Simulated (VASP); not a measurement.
# LiVO2 (P4/mmm) in VASP: further runs

LiVO2 is run at these levels: PBEsol; tasks: single point.

Program: VASP 6.6.1. These are calculated values, not measurements. Logs are shortened: lines on timing, memory, paths and dates and some standing lists are left out, and cuts for length are marked.

## Step 1: The cell of the first run

Symmetry: P4/mmm, No. 123, tetragonal system. Conventional cell: a = 2.885 Å, b = 2.885 Å, c = 3.849 Å, α = 90.00°, β = 90.00°, γ = 90.00°. Li (site symmetry 4/mmm) has 6 O at 1.92 to 2.04 Å within 2.6 Å. Within 2.6 Å of V (site symmetry 4/mmm) lie 6 O at 1.92 to 2.04 Å. O (site symmetry 4/mmm) has 2 Li at 1.92 Å and 4 V at 2.04 Å within 2.6 Å. O (site symmetry 4/mmm) has 2 V at 1.92 Å and 4 Li at 2.04 Å within 2.6 Å.

## Step 2: Single point, PBEsol, collinear spin, ferromagnetic start

Contents of INCAR:

```
SYSTEM = LiVO2
  PREC = Accurate
  ENCUT = 520
  EDIFF = 1E-7
  ISMEAR = 0
  SIGMA = 0.1
  LREAL = .FALSE.
  LASPH = .TRUE.
  NELM = 150
  ALGO = Normal
  ISIF = 2
  LWAVE = .FALSE.
  LCHARG = .FALSE.
  ISPIN = 2
  MAGMOM = 0 1.07 0 0
  LORBIT = 11
  LMAXMIX = 4
  GGA = PS
  NBANDS = 26
```

Contents of KPOINTS:

```
regular mesh
0
G
  14 14 12
  0 0 0
```

Contents of POSCAR:

```
LiVO2
1.0
    2.8854329126      0.0000000000      0.0000000000
    0.0000000000      2.8854329126      0.0000000000
    0.0000000000      0.0000000000      3.8489935601
Li V O
1 1 2
Direct
    0.0000000000      0.0000000000      0.0000000000
    0.5000000000      0.5000000000      0.5000000000
    0.0000000000      0.0000000000      0.5000000000
    0.5000000000      0.5000000000      0.0000000000
```

Potentials or basis: VASP PAW PBE potentials, release 64 (Li_sv, V_sv, O).

On the command line:

```sh
> cat potpaw_PBE.64/Li_sv/POTCAR potpaw_PBE.64/V_sv/POTCAR potpaw_PBE.64/O/POTCAR > POTCAR
> mpirun -np 1 vasp_std > vasp.out
```

OUTCAR:

```text
SYSTEM = LiVO2
   PREC = Accurate
   ENCUT = 520
   EDIFF = 1E-7
   ISMEAR = 0
   LREAL = .FALSE.
   LASPH = .TRUE.
   NELM = 150
   ISIF = 2
   ISPIN = 2
   LORBIT = 11
   GGA = PS

 ion  position               nearest neighbor table
   1  0.000  0.000  0.000-   3 1.92   3 1.92   4 2.04   4 2.04   4 2.04   4 2.04
   2  0.500  0.500  0.500-   4 1.92   4 1.92   3 2.04   3 2.04   3 2.04   3 2.04
   3  0.000  0.000  0.500-   1 1.92   1 1.92   2 2.04   2 2.04   2 2.04   2 2.04
   4  0.500  0.500  0.000-   2 1.92   2 1.92   1 2.04   1 2.04   1 2.04   1 2.04

  LATTYP: Found a simple tetragonal cell.
 ALAT       =     2.8854329126
 C/A-ratio  =     1.3339397160

  Lattice vectors:

 A1 = (   2.8854329126,   0.0000000000,   0.0000000000)
 A2 = (   0.0000000000,   2.8854329126,   0.0000000000)
 A3 = (   0.0000000000,   0.0000000000,   3.8489935601)

Analysis of symmetry for initial positions (statically):
=====================================================================
 Subroutine PRICEL returns:
 Original cell was already a primitive cell.

 Routine SETGRP: Setting up the symmetry group for a
 simple tetragonal supercell.

 Subroutine GETGRP returns: Found 16 space group operations
 (whereof 16 operations were pure point group operations)
 out of a pool of 16 trial point group operations.

The static configuration has the point symmetry D_4h.

Analysis of symmetry for dynamics (positions and initial velocities):
=====================================================================
 Subroutine PRICEL returns:
 Original cell was already a primitive cell.

 Routine SETGRP: Setting up the symmetry group for a
 simple tetragonal supercell.

 Subroutine GETGRP returns: Found 16 space group operations
 (whereof 16 operations were pure point group operations)
 out of a pool of 16 trial point group operations.

The dynamic configuration has the point symmetry D_4h.

Analysis of structural, dynamic, and magnetic symmetry:
=====================================================================
 Subroutine PRICEL returns:
 Original cell was already a primitive cell.

 Routine SETGRP: Setting up the symmetry group for a
 simple tetragonal supercell.

 Subroutine GETGRP returns: Found 16 space group operations
 (whereof 16 operations were pure point group operations)
 out of a pool of 16 trial point group operations.

The overall configuration has the point symmetry D_4h.

 Subroutine INISYM returns: Found 16 space group operations
 (whereof 16 operations are pure point group operations),
 and found     1 'primitive' translations

----------------------------------------------------------------------------------------

                                     Primitive cell

  volume of cell :      32.0457

  direct lattice vectors                    reciprocal lattice vectors
     2.885432913  0.000000000  0.000000000     0.346568446  0.000000000  0.000000000
     0.000000000  2.885432913  0.000000000     0.000000000  0.346568446  0.000000000
     0.000000000  0.000000000  3.848993560     0.000000000  0.000000000  0.259808177

  length of vectors
     2.885432913  2.885432913  3.848993560     0.346568446  0.346568446  0.259808177

  position of ions in fractional coordinates (direct lattice)
     0.000000000  0.000000000  0.000000000
     0.500000000  0.500000000  0.500000000
     0.000000000  0.000000000  0.500000000
     0.500000000  0.500000000  0.000000000

  ion indices of the primitive-cell ions
   primitive index   ion index
                 1           1
                 2           2
                 3           3
                 4           4

----------------------------------------------------------------------------------------

 KPOINTS: regular mesh

Automatic generation of k-mesh.
 Grid dimensions read from file:
 generate k-points for:   14   14   12

 Generating k-lattice:

  Cartesian coordinates                     Fractional coordinates (reciprocal lattice)
     0.024754889  0.000000000  0.000000000     0.071428571  0.000000000  0.000000000
     0.000000000  0.024754889  0.000000000     0.000000000  0.071428571  0.000000000
     0.000000000  0.000000000  0.021650681     0.000000000  0.000000000  0.083333333

  Length of vectors
     0.024754889  0.024754889  0.021650681

  Shift w.r.t. Gamma in fractional coordinates (k-lattice)
     0.000000000  0.000000000  0.000000000

 Subroutine IBZKPT returns following result:
 ===========================================

 Found    252 irreducible k-points:

 Following reciprocal coordinates:
            Coordinates               Weight
  0.000000  0.000000  0.000000      1.000000
  0.071429  0.000000  0.000000      4.000000
  0.142857  0.000000  0.000000      4.000000
  0.214286  0.000000  0.000000      4.000000
  0.285714  0.000000  0.000000      4.000000
  0.357143  0.000000  0.000000      4.000000
[... 16 lines left out ...]
  0.285714  0.214286  0.000000      8.000000
  0.357143  0.214286  0.000000      8.000000
[... 59 lines left out ...]

 Free energy of the ion-electron system (eV)
  ---------------------------------------------------
  ext. energy  EPLUGINS =         0.00000000
  ---------------------------------------------------
  free energy    TOTEN  =       -30.88419116 eV

  energy without entropy =      -30.87203300  energy(sigma->0) =      -30.87811208

 E-fermi :   8.5062     XC(G=0): -12.5095

 val. band max:        8.5027344727   @ k =   0.5000   0.0000   0.0000
 cond. band min:       8.5078342416   @ k =   0.4286   0.0000   0.0000
 fundamental gap:      0.0050997689
 Fermi energy:         8.5061645673

 spin component 1

 k-point     1 :       0.0000    0.0000    0.0000
  band No.  band energies     occupation
      1     -57.2082      1.00000
      2     -36.1507      1.00000
      3     -31.2355      1.00000
      4     -31.0448      1.00000
      5     -31.0448      1.00000
      6     -12.6710      1.00000
[... 18 lines left out ...]
     25      26.1155      0.00000
     26      28.1311      0.00000

 k-point     2 :       0.0714    0.0000    0.0000
  band No.  band energies     occupation
      1     -57.2068      1.00000
      2     -36.1499      1.00000
      3     -31.2341      1.00000
      4     -31.0600      1.00000
      5     -31.0430      1.00000
      6     -12.6245      1.00000
[... 18 lines left out ...]
     25      25.4835      0.00000
[... 608 lines left out ...]
     25      25.3499      0.00000
     26      25.7793      0.00000

 k-point    24 :       0.3571    0.2143    0.0000
  band No.  band energies     occupation
      1     -57.1748      1.00000
      2     -36.1285      1.00000
      3     -31.2630      1.00000
      4     -31.2040      1.00000
      5     -31.1202      1.00000
      6     -11.7643      1.00000
[... 18 lines left out ...]
     25      24.6861      0.00000
     26      25.9677      0.00000

 [... further k-points ...]

 spin component 2

 k-point     1 :       0.0000    0.0000    0.0000
  band No.  band energies     occupation
      1     -56.2345      1.00000
      2     -36.1520      1.00000
      3     -30.1750      1.00000
      4     -30.1382      1.00000
      5     -30.1382      1.00000
      6     -12.5986      1.00000
[... 18 lines left out ...]
     25      26.4133      0.00000
     26      28.4295      0.00000

 k-point     2 :       0.0714    0.0000    0.0000
  band No.  band energies     occupation
      1     -56.2331      1.00000
      2     -36.1511      1.00000
      3     -30.1736      1.00000
      4     -30.1541      1.00000
      5     -30.1362      1.00000
      6     -12.5521      1.00000
[... 18 lines left out ...]
     25      25.7926      0.00000
[... 608 lines left out ...]
     25      25.6100      0.00000
     26      25.9395      0.00000

 k-point    24 :       0.3571    0.2143    0.0000
  band No.  band energies     occupation
      1     -56.1999      1.00000
      2     -36.1297      1.00000
      3     -30.3672      1.00000
      4     -30.2162      1.00000
      5     -30.1421      1.00000
      6     -11.6927      1.00000
[... 18 lines left out ...]
     25      24.9106      0.00000
     26      26.1276      0.00000

 [... further k-points ...]

------------------------ aborting loop because EDIFF is reached ----------------------------------------

  FORCE on cell =-STRESS in cart. coord.  units (eV):
  Direction    XX          YY          ZZ          XY          YZ          ZX
  --------------------------------------------------------------------------------------
  -------------------------------------------------------------------------------------
  Total        0.1187715      0.1187715      0.2208103      0.0000000     -0.0000000     -0.0000000
  in kB        5.9381861      5.9381861     11.0397886      0.0000000     -0.0000000     -0.0000000
  external PRESSURE =       7.6387202 kB  Pullay stress =       0.0000000 kB

 VOLUME and BASIS-vectors are now :
 -----------------------------------------------------------------------------
  energy-cutoff  :      520.00
  volume of cell :       32.05
      direct lattice vectors                 reciprocal lattice vectors
     2.885432913  0.000000000  0.000000000     0.346568446  0.000000000  0.000000000
     0.000000000  2.885432913  0.000000000     0.000000000  0.346568446  0.000000000
     0.000000000  0.000000000  3.848993560     0.000000000  0.000000000  0.259808177

 POSITION                                       TOTAL-FORCE (eV/Angst)
 -----------------------------------------------------------------------------------
      0.00000      0.00000      0.00000         0.000000      0.000000      0.000000
      1.44272      1.44272      1.92450         0.000000      0.000000      0.000000
      0.00000      0.00000      1.92450         0.000000      0.000000      0.000000
      1.44272      1.44272      0.00000         0.000000      0.000000      0.000000
 -----------------------------------------------------------------------------------
    total drift:                                0.000000     -0.000000     -0.000000

  FREE ENERGIE OF THE ION-ELECTRON SYSTEM (eV)
  ---------------------------------------------------
  free  energy   TOTEN  =       -30.8841911579 eV

  energy  without entropy=      -30.8720329990  energy(sigma->0) =      -30.87811208

 total charge

# of ion       s       p       d       tot
------------------------------------------
    1        2.030   0.088   0.000   2.118
    2        2.235   6.267   3.080  11.581
    3        1.546   3.521   0.000   5.067
    4        1.553   3.493   0.000   5.047
--------------------------------------------------
tot          7.364  13.369   3.080  23.813

 magnetization (x)

# of ion       s       p       d       tot
------------------------------------------
    1       -0.000  -0.000   0.000  -0.000
    2        0.006   0.006   0.939   0.951
    3       -0.000   0.024   0.000   0.023
    4       -0.002  -0.012   0.000  -0.013
--------------------------------------------------
tot          0.004   0.018   0.939   0.960
```

It took 3 min on 1 thread of AMD EPYC 9R45 (Zen 5), shared host; peak memory 0.37 GiB.

Results:

```yaml
Free_energy: -30.8842 eV
Net_moment: 1.03 μB per cell
Site_moments: Li -0.00; V +0.95; O +0.02, -0.01 μB
Valence_electrons_inside_the_program's_atomic_spheres: Li 2.12; V 11.58; O 5.07, 5.05
```

Caveat: the cutoff is under 1.25 times the usual one of these potentials, so pressure, stress and relaxed cells hold a basis-set (Pulay) error; the PAW data sets were made with another functional, which shifts forces and pressure a little; semilocal functionals often make such compounds metallic where correlation or magnetic order opens a gap, which also shifts bond lengths.

## Step 3: Single point, PBEsol, collinear spin, ferromagnetic start

This run uses another cell than the first one, of 8.99 Å³/atom.

Contents of INCAR:

```
PREC     = Accurate       # precision mode
ENCUT    = 520            # plane-wave cutoff, eV
EDIFF    = 1E-6           # SCF threshold, eV
ISMEAR   = 0              # smearing method
SIGMA    = 0.1            # smearing width, eV
LREAL    = F              # projectors in reciprocal space
LASPH    = T              # aspherical terms in the spheres
NELM     = 150            # most SCF steps
ALGO     = Normal         # electronic algorithm
ISIF     = 2              # what is computed and relaxed
LWAVE    = F              # write WAVECAR
LCHARG   = F              # write CHGCAR
ISPIN    = 2              # spin polarisation
MAGMOM   = 0 2 0 0        # initial moments
LORBIT   = 11             # projections on sites
LMAXMIX  = 4              # l up to which the mixer works
GGA      = PS             # functional
NBANDS   = 26             # bands
```

Contents of KPOINTS:

```
Automatic mesh
0
Gamma
  6 6 6
```

Contents of POSCAR:

```
LiVO2
1.0
    3.0295250000      0.0000000000      0.0000000000
    0.0000000000      3.0295250000      0.0000000000
    0.0000000000      0.0000000000      3.9179980000
Li V O
1 1 2
Direct
    0.0000000000      0.0000000000      0.0000000000
    0.5000000000      0.5000000000      0.5000000000
    0.0000000000      0.0000000000      0.5000000000
    0.5000000000      0.5000000000      0.0000000000
```

Potentials or basis: VASP PAW PBE potentials, release 64 (Li_sv, V_sv, O).

On the command line:

```sh
> cat potpaw_PBE.64/Li_sv/POTCAR potpaw_PBE.64/V_sv/POTCAR potpaw_PBE.64/O/POTCAR > POTCAR
> mpirun -np 1 vasp_std > vasp.out
```

Wall time 28 s (1 thread of AMD EPYC 9R45 (Zen 5), shared host); peak memory 0.16 GiB.

The run converged. Its results:

| Quantity | Value |
| --- | --- |
| Free energy | -30.6961 eV |
| Net moment | 1.44 μB per cell |
| Site moments | Li -0.00; V +1.34; O +0.02, -0.04 μB |
| Valence electrons inside the program's atomic spheres | Li 2.10; V 11.38; O 5.00 |

Levels at points of the mesh, in eV from the Fermi level:
Spin up:
```csv
k point,band 13,band 14,band 15,band 16,band 17,band 18
"(0.00, 0.00, 0.00)",-2.81,-2.67,-0.76,-0.76,-0.26,0.39
"(0.50, 0.00, 0.00)",-2.89,-0.62,-0.17,-0.02,1.66,2.84
"(0.50, 0.50, 0.00)",-3.84,-1.77,-1.77,0.42,0.62,0.86
"(0.00, 0.00, 0.50)",-4.14,-2.59,-0.25,0.72,0.72,1.30
"(0.50, 0.00, 0.50)",-2.92,0.04,0.71,0.79,2.84,4.14
"(0.50, 0.50, 0.50)",-4.29,0.26,0.26,0.42,0.63,2.70
```
Spin down:
```csv
k point,band 9,band 10,band 11,band 12,band 13,band 14,band 15,band 16,band 17,band 18
"(0.00, 0.00, 0.00)",-4.59,-4.59,-3.02,-2.84,-2.84,-1.55,0.63,0.85,0.85,1.13
"(0.50, 0.00, 0.00)",-5.88,-5.51,-4.89,-4.19,-2.91,1.03,1.17,1.23,2.42,3.56
"(0.50, 0.50, 0.00)",-6.73,-4.51,-3.85,-3.85,-3.85,-0.33,-0.33,1.50,1.67,1.84
"(0.00, 0.00, 0.50)",-4.74,-4.24,-4.24,-3.88,-3.88,-1.45,0.64,1.97,2.10,2.10
"(0.50, 0.00, 0.50)",-6.89,-6.12,-5.83,-3.51,-2.86,1.30,2.13,2.18,3.56,4.74
"(0.50, 0.50, 0.50)",-5.87,-5.87,-5.76,-5.76,-4.18,1.52,1.58,1.58,1.85,3.41
```

Caveat: the cutoff is under 1.25 times the usual one of these potentials, so pressure, stress and relaxed cells hold a basis-set (Pulay) error; the PAW data sets were made with another functional, which shifts forces and pressure a little; semilocal functionals often make such compounds metallic where correlation or magnetic order opens a gap, which also shifts bond lengths. With open d or f shells a metallic result of PBEsol can be an artefact of self-interaction; +U or a hybrid may open a gap.

## Step 4: Single point, PBEsol, collinear spin, ferromagnetic start

This run uses another cell than the first one, of 8.06 Å³/atom.

Contents of INCAR:

```
PREC = Accurate
ENCUT = 520
EDIFF = 1E-6
ISMEAR = 0
SIGMA = 0.1
LREAL = False
LASPH = True
NELM = 150
ALGO = Normal
ISIF = 2
LWAVE = False
LCHARG = False
ISPIN = 2
MAGMOM = 0 1.4 0 0
LORBIT = 11
LMAXMIX = 4
GGA = PS
NBANDS = 26
```

Contents of KPOINTS:

```
regular mesh
0
Gamma
  6 6 6
```

Contents of POSCAR:

```
LiVO2
1.0
    2.8916353395      0.0000000000      0.0000000000
    0.0000000000      2.8916353395      0.0000000000
    0.0000000000      0.0000000000      3.8548770523
Li V O
1 1 2
Direct
    0.0000000000      0.0000000000      0.0000000000
    0.5000000000      0.5000000000      0.5000000000
    0.0000000000      0.0000000000      0.5000000000
    0.5000000000      0.5000000000      0.0000000000
```

On the command line:

```sh
> cat potpaw_PBE.64/Li_sv/POTCAR potpaw_PBE.64/V_sv/POTCAR potpaw_PBE.64/O/POTCAR > POTCAR
> mpirun -np 1 vasp_std > vasp.out
```

It took 26 s on 1 thread of AMD EPYC 9R45 (Zen 5), shared host; peak memory 0.16 GiB.

The run converged. Its results:

* Free energy: -30.9040 eV
* Net moment: 1.32 μB per cell
* Site moments: Li -0.00; V +1.22; O +0.03, -0.02 μB
* Valence electrons inside the program's atomic spheres: Li 2.12; V 11.57; O 5.07, 5.05

Levels at points of the mesh, in eV from the Fermi level:
Spin up:
| k point | band 11 | band 12 | band 13 | band 14 | band 15 | band 16 | band 17 | band 18 | band 19 | band 20 |
| --- | --- | --- | --- | --- | --- | --- | --- | --- | --- | --- |
| (0.00, 0.00, 0.00) | -3.34 | -3.21 | -3.14 | -3.14 | -0.76 | -0.76 | -0.29 | 0.64 | 4.78 | 11.78 |
| (0.50, 0.00, 0.00) | -5.44 | -4.57 | -3.10 | -0.57 | -0.04 | 0.09 | 1.91 | 3.49 | 7.78 | 8.59 |
| (0.50, 0.50, 0.00) | -4.46 | -4.46 | -4.11 | -2.09 | -2.09 | 0.65 | 0.99 | 1.02 | 11.16 | 11.16 |
| (0.00, 0.00, 0.50) | -4.86 | -4.45 | -4.45 | -3.13 | -0.28 | 0.78 | 0.78 | 1.84 | 8.37 | 8.38 |
| (0.50, 0.00, 0.50) | -6.91 | -3.99 | -3.39 | 0.17 | 0.83 | 0.88 | 3.49 | 4.63 | 5.76 | 6.31 |
| (0.50, 0.50, 0.50) | -6.59 | -6.59 | -4.97 | 0.14 | 0.14 | 0.66 | 1.03 | 3.05 | 10.49 | 10.49 |
Spin down:
```
           k point  band 11  band 12  band 13  band 14  band 15  band 16
(0.00, 0.00, 0.00)    -3.29    -3.13    -3.13    -2.21     0.52     0.69
(0.50, 0.00, 0.00)    -5.41    -4.50    -3.08     0.92     1.16     1.21
(0.50, 0.50, 0.00)    -4.44    -4.44    -4.06    -0.81    -0.81     1.72
(0.00, 0.00, 0.50)    -4.80    -4.20    -4.20    -2.11     0.53     2.04
(0.50, 0.00, 0.50)    -6.70    -3.73    -3.33     1.30     2.11     2.15
(0.50, 0.50, 0.50)    -6.45    -6.45    -4.85     1.33     1.33     1.83
```

Caveat: the k points lie up to 0.36 Å⁻¹ apart; the cutoff is under 1.25 times the usual one of these potentials, so pressure, stress and relaxed cells hold a basis-set (Pulay) error; the PAW data sets were made with another functional, which shifts forces and pressure a little; semilocal functionals often make such compounds metallic where correlation or magnetic order opens a gap, which also shifts bond lengths.

## Step 5: The runs side by side

```csv
cell,k mesh,gap on the mesh (eV),moment (μB)
"a = 2.885, b = 2.885, c = 3.849 Å, 4 atoms",14 × 14 × 12,none,1.03
"a = 3.030, b = 3.030, c = 3.918 Å, 4 atoms",6 × 6 × 6,none,1.44
"a = 2.892, b = 2.892, c = 3.855 Å, 4 atoms",6 × 6 × 6,none,1.32
```

Alike in all rows: task single point; level PBEsol; potentials or basis VASP PAW PBE potentials, release 64 (Li_sv, V_sv, O); spin collinear, ferromagnetic start; cutoff (eV) 520; smearing gaussian 0.1 eV.

Caveats: some runs use coarse meshes; the cutoff is under 1.25 times the usual one of these potentials, so pressure, stress and relaxed cells hold a basis-set (Pulay) error; the PAW data sets were made with another functional, which shifts forces and pressure a little; semilocal functionals often make such compounds metallic where correlation or magnetic order opens a gap, which also shifts bond lengths.

Absolute energies hang on the potentials; compare differences alone.

The gap in the log of VASP goes by the Fermi energy; the results here count the filled bands.